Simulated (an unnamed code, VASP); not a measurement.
# PbS (Galena) in two plane-wave programs

One calculation is typed for both programs; each brings its own data sets. How far apart do they land? The structure shown is the end of the unnamed-code relaxation below.

Calculated with the unnamed code; plane waves, with VASP 6.6.1 beside it; PBE.

**1. The starting structure**

Symmetry: R-3m, No. 166, trigonal system. The conventional cell has a = 4.207 Å, b = 4.207 Å, c = 10.511 Å, α = 90.00°, β = 90.00°, γ = 120.00°. S has 6 Pb at 2.99 Å nearest. Nearest to Pb lie 6 S at 2.99 Å. Farther neighbours and most contacts between anions are not listed.

**2. The unnamed code: relaxation, PBE**

The unnamed code runs on its PAW soft_1 files.

This run makes the geometry at which the two programs are then compared.

File input.yaml:

```yaml
crystal:
  lattice:
    - [0.0200304564, 2.99455323, 2.99455323]
    - [2.99455323, 0.0200304564, 2.99455323]
    - [2.99455323, 2.99455323, 0.0200304564]
  atoms:
    - { symbol: S, position: [0.5, 0.5, 0.5] }
    - { symbol: Pb, position: [0.0, 0.0, 0.0] }
  conventional_axes: [[-1, 1, 0], [0, -1, 1], [1, 1, 1]]
kpoints:
  mp_grid: { grid: [16, 16, 16] }
hamiltonian:
  xc: pbe
  pseudopotentials: { kind: paw, paw: { folder: soft_1 } }
scf:
  occupations: { method: gaussian, width: 0.02 }
output:
  forces: true
  stress: true
  eigenvalues: true
relax:
  adjacent_minimum: "off"
  f_tol: 0.001
  max_steps: 60
  cell: { stress_tol: 0.01, fix: [a, b, gamma] }
```

Launch:

```
dft run input.yaml --threads 4 --pin off --max-ram 10240MiB --backend cpu --events-out ev --progress --plain --runs-dir out
```

Numbers of over 12 decimals in the logs are rounded to 6 here.

Log:

```text
Engine: dft, aarch64-unknown-linux-gnu
Pseudopotentials: kind: paw
Pseudopotential: S, paw, valence charge 6, recommended cutoff 420 eV (normal), soft_1/S.paw
Pseudopotential: Pb, paw, valence charge 14, recommended cutoff 420 eV (normal), soft_1/Pb.paw
Functional definition: PBE
  parameter kappa = 0.804
  parameter beta = 0.066725
  exchange = pbe_x(kappa = kappa, mu = beta*pi^2/3)
  correlation = pbe_c(beta = beta)
Crystal: 2 atoms, lattice volume = 53.168 Å³
Basis set: ecut = 420 eV, 1025 PW (Γ), exchange–correlation on 60×60×60 points (8 copies of the dense FFT grid, shifted against one another)
Bands: 14, of which v1, the nominal top of the filled ones, is band 10 counted from 1 (9 counted from 0)
Symmetry: 12 space group operations
Space group: R-3m (ITA 166), of the structure as read, at distance tolerance 3.8e-5 Å
k-points: 417 of 4096
Non-local potential: S, projectors of the file, l = 0: 2, l = 1: 2, l = 2: 1
Non-local potential: Pb, projectors of the file, l = 0: 2, l = 1: 2, l = 2: 2, l = 3: 1
PAW form: soft (Blöchl's): semilocal exchange-correlation on the pseudo side does not see the compensation charge
PAW one-centre angular grid: S, 110 points (default); XC on 64 Gauss nodes
PAW one-centre angular grid: Pb, 590 points (default); XC on 64 Gauss nodes
Initial density: superposition of atomic densities (chi_scale 0.1, normalization cell, long waves kept (reshape's long-wave potential 0.00 eV rms))
Initial wavefunctions: pseudopotential atomic-orbital guess
Functional: x = pbe(κ = 0.804, μ = 0.219515), c = pbe(β = 0.066725)
SCF iter   1: F=—  HF=-12812.284498 eV  |F-HF|=—  |Δ(HF+E_count)|=         —  Δρ=3.13e-2  dr2=1.16e0  ethr=3.10e-3  ⟨swp⟩=7.2  Hψ=38927  notcnv=0
preconditioner: auto → none  [insulator: Δε(μ)=0.777 eV  Ē_g=15.258 eV  σ=0.020 eV  W_gap=1.00  n_scr=14 (ndim 8)  ℏωp=22.8 eV  f_vac=0.000  D(μ)=0.00/eV (n_scr^D=0)  ε∞_Penn≈3.2]
SCF iter   2: F=—  HF=-12812.028281 eV  |F-HF|=—  |Δ(HF+E_count)|=   2.56e-1  Δρ=1.35e-2  dr2=1.93e-1  ethr=3.10e-3  ⟨swp⟩=2.3  Hψ=11217  notcnv=0
SCF iter   3: F=—  HF=-12811.985984 eV  |F-HF|=—  |Δ(HF+E_count)|=   4.23e-2  Δρ=1.99e-3  dr2=1.74e-3  ethr=9.65e-4  ⟨swp⟩=2.8  Hψ=9170  notcnv=0
SCF iter   4: F=—  HF=-12811.986306 eV  |F-HF|=—  |Δ(HF+E_count)|=   3.22e-4  Δρ=5.39e-4  dr2=8.55e-5  ethr=8.72e-6  ⟨swp⟩=2.0  Hψ=14928  notcnv=0
SCF iter   5: F=—  HF=-12811.986315 eV  |F-HF|=—  |Δ(HF+E_count)|=   9.13e-6  Δρ=1.21e-4  dr2=2.62e-6  ethr=4.27e-7  ⟨swp⟩=2.1  Hψ=9762  notcnv=0
SCF iter   6: F=-12811.986321 eV  HF=-12811.986321 eV  |F-HF|=1.65e-8  |Δ(HF+E_count)|=   5.39e-6  Δρ=7.39e-6  dr2=4.20e-8  ethr=5.00e-10  ⟨swp⟩=5.5  Hψ=33600  notcnv=0
SCF 1 converged in 6 iterations: F = -12811.986321 eV  dr2 = 4.20e-8
  greatest PAW one-centre occupation: 0.982 electrons in one spin orbital (limit 2), on the Pb atom at site 1 (counted from 0), in its partial waves of l = 2
relax step   1: F+E_penalty+E_count = -12811.98632070 eV  Δ(F+E_penalty+E_count) = +0.000e0 eV  max|allowed force component| = 1.315e-29 eV/Å  Δτ_max = 0.0000 Å  P = +1.107 GPa  Ω = 53.168 Å³  fix = [a, b, gamma]  reactions: a +1.241, b +1.241 GPa  (6 SCF iters, dr2 threshold 1.00e-7 eV, accepted)
[...]
relax step   2: F+E_penalty+E_count = -12811.98753065 eV  Δ(F+E_penalty+E_count) = -1.210e-3 eV  max|allowed force component| = 2.051e-29 eV/Å  Δτ_max = 0.0000 Å  P = +0.427 GPa  Ω = 53.807 Å³  energy of the carried Pulay correction = -9.431e-5 eV  fix = [a, b, gamma]  reactions: a +0.729, b +0.729 GPa  (6 SCF iters, dr2 threshold 2.00e-7 eV, accepted)
[...]
relax step   3: F+E_penalty+E_count = -12811.98761064 eV  Δ(F+E_penalty+E_count) = -7.999e-5 eV  max|allowed force component| = 1.367e-29 eV/Å  Δτ_max = 0.0000 Å  P = +0.544 GPa  Ω = 53.694 Å³  energy of the carried Pulay correction = -7.780e-5 eV  fix = [a, b, gamma]  reactions: a +0.816, b +0.816 GPa  (6 SCF iters, dr2 threshold 7.98e-8 eV, accepted)
[...]
relax step   4: F+E_penalty+E_count = -12811.98768962 eV  Δ(F+E_penalty+E_count) = -7.898e-5 eV  max|allowed force component| = 3.155e-30 eV/Å  Δτ_max = 0.0000 Å  P = +0.544 GPa  Ω = 53.694 Å³  fix = [a, b, gamma]  reactions: a +0.816, b +0.816 GPa  stress off target by 1.49e-3 GPa on what of the cell is left free  SCF on the basis re-selected at this cell (its energy is not comparable with the rows above)  (9 SCF iters)
basis re-selected at this cell: Δ(F+E_penalty+E_count) = -7.898e-5 eV, ΔP = +0.000 GPa vs the last step (what re-selecting the basis moved, of the pressure what is left beyond the Pulay correction that the steps carried, after the strain that the cell walked since its last selection, with what the two solves' SCF thresholds leave and, on support functions, any second-order correction that the steps lacked; it is no m [...]
SCF converged after 9 iterations
Free energy (F): -12811.987690 eV
Harris-Foulkes:  -12811.987690 eV  (|F-HF|=7.28e-12)
Internal energy: -12811.987690 eV  (E = F + TS)
E sigma→0 (E₀):  -12811.987690 eV
Fermi energy:    8.335592 eV
--- Per-component energies (eV) ---
  E_band       = -60.013036
  E_kinetic    = 396.308293
  E_local      = -1209.221494  (includes V_loc(G=0)·N_el)
  E_nonlocal   = 339.415768
  E_hartree    = 454.515804
  E_xc         = -295.394335
  E_vxc        = -221.232810  (∫ρ·V_xc dr)
  E_paw        = -10998.685365  (= ΣΔE_a)
  E_vpaw       = -274.314393  (= ΣTr[D̂ρ^β])
  E_aug_tail   = -0.000008  (compensation charges beyond the density's cutoff)
  E_ewald      = -1498.926354
  E_smearing   = -0.000000  (= −TS)
  E_closure    = 0.000000  (closes the sum)
  Σ components = -12811.987690   (vs F -12811.987690, Δ=0.00e0)
--- Forces (eV/Å), atoms counted from 1 ---
  atom   1  S      0.00000000     0.00000000     0.00000000
  atom   2  Pb     0.00000000    -0.00000000     0.00000000
  max |Σ_I F_I| component: 6.31e-30 eV/Å
--- Stress (GPa, compression-positive) ---
        0.543723      -0.272607      -0.272607
       -0.272607       0.543723      -0.272607
       -0.272607      -0.272607       0.543723
  P = ⅓ Tr σ = 0.5437 GPa (5.437 kbar)
--- Band table (eV; the first three rows and the last of 417) ---
  k-point 0: bands = [... 6 lower, 2.0244, 5.9894, 6.1346, 6.1346, 13.2438, 13.2438, 13.2575, 14.7295]
  k-point 1: bands = [... 6 lower, 1.9170, 6.0075, 6.1432, 6.2068, 12.8563, 13.0191, 13.0246, 14.8296]
  k-point 2: bands = [... 6 lower, 1.6243, 6.0466, 6.1692, 6.4101, 12.0675, 12.4999, 12.5072, 14.8432]
  k-point 416: bands = [... 6 lower, -0.6386, 6.5023, 6.5023, 8.1594, 8.6534, 10.2492, 10.2492, 16.7307]
--- Relaxed structure (3 steps of the walk, 3 accepted, 1 SCFs on fresh bases) ---
  F+E_penalty+E_count = -12811.98768962 eV   max|allowed force component| = 3.155e-30 eV/Å   (the final SCF, on the basis selected at the relaxed cell)
  cell:  # Å, volume = 53.6945 Å³
    - [0.039883, 3.014405, 3.014405]
    - [3.014405, 0.039883, 3.014405]
    - [3.014405, 3.014405, 0.039883]
  atoms:
    - { symbol: S, position: [0.500000, 0.500000, 0.500000] }
    - { symbol: Pb, position: [0, 0, 0] }
```

Wall time 24 s (4 threads of Arm Neoverse V1, shared host); peak memory 0.6 GiB.

Reading the cycles: dr2 is the Hartree energy of the density residual (eV), the measure of convergence; HF is the Harris–Foulkes estimate of the energy, which meets the free energy F at convergence.

**3. VASP: single point, PBE, pair 1**

The same cell, functional, mesh and smearing now go to VASP, with its own data sets.

Lines of VASP's logs that name or quote its potential files are left out.

File INCAR:

```
SYSTEM = PbS
PREC = Accurate
ENCUT = 500
EDIFF = 1E-06
NELM = 120
ISMEAR = 0
SIGMA = 0.02
LREAL = .FALSE.
ALGO = Normal
GGA = PE
NBANDS = 16
LORBIT = 11
LWAVE = .FALSE.
LCHARG = .FALSE.
ISIF = 2
LASPH = .TRUE.
GGA_COMPAT = .FALSE.
EFERMI = MIDGAP
KPAR = 2
```

File POSCAR:

```
PbS
1.0
    0.0398825203      3.0144052939      3.0144052939
    3.0144052939      0.0398825203      3.0144052939
    3.0144052939      3.0144052939      0.0398825203
S Pb
1 1
Direct
    0.5000000000      0.5000000000      0.5000000000
    0.0000000000      0.0000000000      0.0000000000
```

File KPOINTS:

```
Automatic mesh
0
Gamma
16 16 16
0 0 0
```

PAW data sets: S and Pb_d (PBE family, release 64).

Launch:

```
mpirun -np 2 vasp_std
```

Log:

```text
[banner, memory and clock lines left out]
running    2 mpi-ranks, on    1 nodes
 distrk:  each k-point on    1 cores,    2 groups
 distr:  one band on    1 cores,    1 groups

 POSCAR found type information on POSCAR S Pb
 POSCAR found :  2 types and       2 ions
 LDA part: xc-table for (Slater+PW92), standard interpolation
 POSCAR, INCAR and KPOINTS ok, starting setup
 FFT: planning ... GRIDC
 FFT: planning ... GRID_SOFT
 FFT: planning ... GRID
 WAVECAR not read
 entering main loop
       N       E                     dE             d eps       ncg     rms          rms(c)
DAV:   1     0.154690310642E+03    0.15469E+03   -0.95448E+03 13384   0.127E+03
DAV:   2     0.208638393913E+01   -0.15260E+03   -0.14796E+03 14616   0.324E+02
DAV:   3    -0.901723610183E+01   -0.11104E+02   -0.11041E+02 17352   0.897E+01
DAV:   4    -0.926595140473E+01   -0.24872E+00   -0.24862E+00 17072   0.161E+01
DAV:   5    -0.927615523785E+01   -0.10204E-01   -0.10203E-01 19608   0.290E+00    0.443E+00
DAV:   6    -0.876231180527E+01    0.51384E+00   -0.15659E+00 20912   0.852E+00    0.313E+00
DAV:   7    -0.876321564442E+01   -0.90384E-03   -0.14292E-01 16816   0.197E+00    0.182E+00
DAV:   8    -0.876692040420E+01   -0.37048E-02   -0.16928E-02 16888   0.145E+00    0.294E-01
DAV:   9    -0.876643492272E+01    0.48548E-03   -0.35411E-03 21528   0.518E-01    0.909E-02
DAV:  10    -0.876665141748E+01   -0.21649E-03   -0.39201E-04 15832   0.122E-01    0.603E-02
DAV:  11    -0.876665569458E+01   -0.42771E-05   -0.58707E-05 19224   0.894E-02    0.176E-02
DAV:  12    -0.876665673229E+01   -0.10377E-05   -0.37309E-06 17432   0.194E-02    0.449E-03
DAV:  13    -0.876665666953E+01    0.62765E-07   -0.20865E-07 12112   0.429E-03
   1 F= -.87666567E+01 E0= -.87666567E+01  d E =-.244144E-38
```

OUTCAR, selected parts (step 3):

```text
ion  position               nearest neighbor table
   1  0.500  0.500  0.500-   2 2.99   2 2.99   2 2.99   2 2.99   2 2.99   2 2.99
   2  0.000  0.000  0.000-   1 2.99   1 2.99   1 2.99   1 2.99   1 2.99   1 2.99

  LATTYP: Found a trigonal (rhomboedric) cell.
 ALAT       =     4.2631994050
 COS(alpha) =     0.5131857264

 Subroutine GETGRP returns: Found 12 space group operations
 (whereof 12 operations were pure point group operations)

The static configuration has the point symmetry D_3d.

 Found    417 irreducible k-points:

   k-points           NKPTS =    417   k-points in BZ     NKDIM =    417   number of bands    NBANDS=     16

   dimension x,y,z NGX =    32 NGY =   32 NGZ =   32
   dimension x,y,z NGXF=    64 NGYF=   64 NGZF=   64

   ENCUT  =  500.0 eV  36.75 Ry    6.06 a.u.   7.77  7.77  7.77*2*pi/ulx,y,z

   NELECT =      20.0000    total number of electrons

 k-points in reciprocal lattice and weights: Automatic mesh
   0.00000000  0.00000000  0.00000000       0.000
   0.06250000  0.00000000  0.00000000       0.001
   0.12500000  0.00000000  0.00000000       0.001
   0.18750000  0.00000000  0.00000000       0.001
   0.25000000  0.00000000  0.00000000       0.001
   0.31250000  0.00000000  0.00000000       0.001
   0.37500000  0.00000000  0.00000000       0.001
   0.43750000  0.00000000  0.00000000       0.001
   0.50000000  0.00000000  0.00000000       0.001
[...]
-0.43750000  0.50000000  0.43750000       0.001
   0.50000000  0.50000000  0.50000000       0.000

 average (electrostatic) potential at core
       1 -85.6542       2 -91.8796

 E-fermi :   5.6689

 k-point     1 :       0.0000    0.0000    0.0000
  band No.  band energies     occupation
    ...
      6      -7.8913      2.00000
      7      -0.6429      2.00000
      8       3.3226      2.00000
      9       3.4675      2.00000
     10       3.4675      2.00000
     11      10.5719      0.00000
     12      10.5719      0.00000
     13      10.5860      0.00000
     14      12.0875      0.00000
     15      12.3387      0.00000
    ...

 k-point     2 :       0.0625    0.0000    0.0000
  band No.  band energies     occupation
    ...
      6      -7.8589      2.00000
      7      -0.7504      2.00000
      8       3.3407      2.00000
      9       3.4762      2.00000
     10       3.5398      2.00000
     11      10.1865      0.00000
     12      10.3491      0.00000
     13      10.3549      0.00000
     14      12.1863      0.00000
     15      12.3105      0.00000
    ...

 k-point     3 :       0.1250    0.0000    0.0000
  band No.  band energies     occupation
    ...
      6      -7.7633      2.00000
      7      -1.0430      2.00000
      8       3.3797      2.00000
      9       3.5021      2.00000
     10       3.7431      2.00000
     11       9.3993      0.00000
     12       9.8326      0.00000
     13       9.8396      0.00000
     14      12.1910      0.00000
     15      12.4752      0.00000
    ...

  Total        0.1586398      0.1586398      0.1586398     -0.0916819     -0.0916819     -0.0916819
  in kB        4.7336139      4.7336139      4.7336139     -2.7356741     -2.7356741     -2.7356741
  external PRESSURE =       4.7336139 kB  Pullay stress =       0.0000000 kB

  energy-cutoff  :      500.00
  volume of cell :       53.69
      direct lattice vectors                 reciprocal lattice vectors
     0.039882520  3.014405294  3.014405294    -0.169198880  0.166989502  0.166989502
     3.014405294  0.039882520  3.014405294     0.166989502 -0.169198880  0.166989502
     3.014405294  3.014405294  0.039882520     0.166989502  0.166989502 -0.169198880

 POSITION                                       TOTAL-FORCE (eV/Angst)
 -----------------------------------------------------------------------------------
      3.03435      3.03435      3.03435        -0.000000      0.000000     -0.000000
      0.00000      0.00000      0.00000         0.000000     -0.000000      0.000000
 -----------------------------------------------------------------------------------
    total drift:                                0.000000     -0.000000     -0.000000

  FREE ENERGIE OF THE ION-ELECTRON SYSTEM (eV)
  ---------------------------------------------------
  free  energy   TOTEN  =        -8.7666566695 eV

  energy  without entropy=       -8.7666566695  energy(sigma->0) =       -8.76665667

 total charge
# of ion       s       p       d       tot
------------------------------------------
    1        1.349   2.334   0.000   3.683
    2        1.489   0.489   9.844  11.822
--------------------------------------------------
tot          2.838   2.823   9.844  15.505

[... 3 further parts left out ...]
```

The run ends at a pressure of 0.47 GPa.

**4. Side by side**

Known differences besides the potentials themselves: the cutoff is 420 eV in the unnamed code and 500 eV in VASP; the unnamed code's pressure holds a Pulay correction, VASP's none. Total energies have different zeros and are not compared.

The two programs side by side:

```csv
quantity,unnamed code,VASP,difference
pressure (GPa),0.54,0.47,+0.07
gap on the k mesh (eV),0.354,0.352,+0.001
```

A gap on the mesh is an upper bound, since the band edges may lie between its points; neither run holds spin-orbit coupling, which can move the band edges of a compound of Pb.

**5. The unnamed code: relaxation, PBE**

This run makes the geometry at which the two programs are then compared. The cell compared in this pair holds 54.79 Å³, against 53.69 Å³ for the pair before.

The structure compared here is the end of the unnamed-code relaxation.

Edit input.yaml of step 2 so:

```diff
@@ -2,5 +2,5 @@
   lattice:
-    - [0.0200304564, 2.99455323, 2.99455323]
-    - [2.99455323, 0.0200304564, 2.99455323]
-    - [2.99455323, 2.99455323, 0.0200304564]
+    - [-0.0200304564, 3.0145836864, 3.0145836864]
+    - [3.0145836864, -0.0200304564, 3.0145836864]
+    - [3.0145836864, 3.0145836864, -0.0200304564]
   atoms:
```

Launch:

```
dft run input.yaml --threads 4 --pin off --max-ram 10240MiB --backend cpu --events-out ev --progress --plain --runs-dir out
```

Log:

```text
[...]
Crystal: 2 atoms, lattice volume = 55.337 Å³
Basis set: ecut = 420 eV, 1067 PW (Γ), exchange–correlation on 60×60×60 points (8 copies of the dense FFT grid, shifted against one another)
Bands: 14, of which v1, the nominal top of the filled ones, is band 10 counted from 1 (9 counted from 0)
Symmetry: 12 space group operations
[...]
k-points: 417 of 4096
[...]
k-point 416: bands = [... 6 lower, -0.6993, 6.1838, 6.1838, 7.6872, 8.1969, 9.7636, 9.7636, 16.4253]
--- Relaxed structure (3 steps of the walk, 3 accepted, 1 SCFs on fresh bases) ---
[...]
cell:  # Å, volume = 54.7879 Å³
    - [-0.039921, 2.994693, 2.994693]
    - [2.994693, -0.039921, 2.994693]
    - [2.994693, 2.994693, -0.039921]
  atoms:
    - { symbol: S, position: [0.5, 0.5, 0.5] }
    - { symbol: Pb, position: [0, 0, 0] }
[key lines of the parts left out:]
SCF converged after 9 iterations
Free energy (F): -12811.987768 eV
Fermi energy:    7.990799 eV
P = ⅓ Tr σ = -0.5216 GPa (-5.216 kbar)
```

It took 23 s on 4 threads of Arm Neoverse V1, shared host; peak memory 0.6 GiB.

**6. VASP: single point, PBE, pair 2**

The same cell, functional, mesh and smearing now go to VASP, with its own data sets.

INCAR is that of step 3.

File POSCAR:

```
PbS
1.0
   -0.0399209343      2.9946932085      2.9946932085
    2.9946932085     -0.0399209343      2.9946932085
    2.9946932085      2.9946932085     -0.0399209343
S Pb
1 1
Direct
    0.5000000000      0.5000000000      0.5000000000
    0.0000000000      0.0000000000      0.0000000000
```

KPOINTS is that of step 3.

Launch:

```
mpirun -np 2 vasp_std
```

Log:

```text
[... set-up lines as in an earlier step ...]
 entering main loop
       N       E                     dE             d eps       ncg     rms          rms(c)
DAV:   1     0.154890063968E+03    0.15489E+03   -0.95369E+03 13384   0.126E+03
DAV:   2     0.203095258069E+01   -0.15286E+03   -0.14790E+03 14712   0.322E+02
DAV:   3    -0.903120269146E+01   -0.11062E+02   -0.11009E+02 17264   0.895E+01
DAV:   4    -0.928463089858E+01   -0.25343E+00   -0.25333E+00 17216   0.163E+01
[...]
DAV:  11    -0.876670998052E+01   -0.23426E-05   -0.58214E-05 19080   0.888E-02    0.165E-02
DAV:  12    -0.876671114455E+01   -0.11640E-05   -0.37799E-06 17296   0.193E-02    0.484E-03
DAV:  13    -0.876671107367E+01    0.70876E-07   -0.19502E-07 12368   0.470E-03
   1 F= -.87667111E+01 E0= -.87667111E+01  d E =-.957445E-51
```

[end of part 1 of 2]

[Lines on the potential files, build, host, timing and source positions are cut from VASP's logs without a mark.]

[Logs are printed without paths, hosts, clocks, repeated set-up lines and the standing remarks that a program may print on its own settings, such as how far it seeks lower states.]

[Hosts, paths, dates, database ids (printed as entryN), source tags and the programs' standing remarks are cut or masked in the printed files.]

[VASP runs that did not converge can be left out without a line of their own.]
